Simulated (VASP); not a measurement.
Si: single point with LDA

Crystal: Si.

```
Si
1.0
     0.00000    2.72185    2.72185
     2.72185    0.00000    2.72185
     2.72185    2.72185    0.00000
Si
2
Direct
  0.50931 0.48936 0.50317
  0.74387 0.75191 0.74386
```

```yaml
Program: VASP 6.6.1
Task: single point
Functional: LDA
Potentials_or_basis: VASP PAW LDA potentials, release 64 (Si)
Cutoff: 520 eV
k_mesh: 5 × 5 × 5
Occupations: fermi-dirac, width 0.05 eV
Spin: no spin polarisation
```

| Property | Result |
| --- | --- |
| Pressure | -1.8 GPa |
| Largest force | 0.851 eV/Å |
| Band gap on the k mesh | 0.12 eV, indirect (least direct gap 1.99 eV) |

Forces on the atoms (eV/Å):
```
Si   0.090 -0.843 -0.075
Si  -0.090  0.843  0.075
```

Stress tensor (GPa, compression positive):
```
-1.71  0.23  2.41
 0.23 -1.92 -0.27
 2.41 -0.27 -1.71
```

Levels at points of the mesh, in eV from the valence-band top:
| k point | band 2 | band 3 | band 4 | band 5 | band 6 | band 7 |
| --- | --- | --- | --- | --- | --- | --- |
| (0.00, 0.00, 0.00) | -0.65 | -0.33 | 0.00 | 1.99 | 2.17 | 2.37 |

It took 23 s on 1 thread of Intel(R) Xeon(R) Platinum 8488C (Sapphire Rapids), with other jobs on the host, peak memory 0.15 GiB.

A k mesh can miss the band edges.
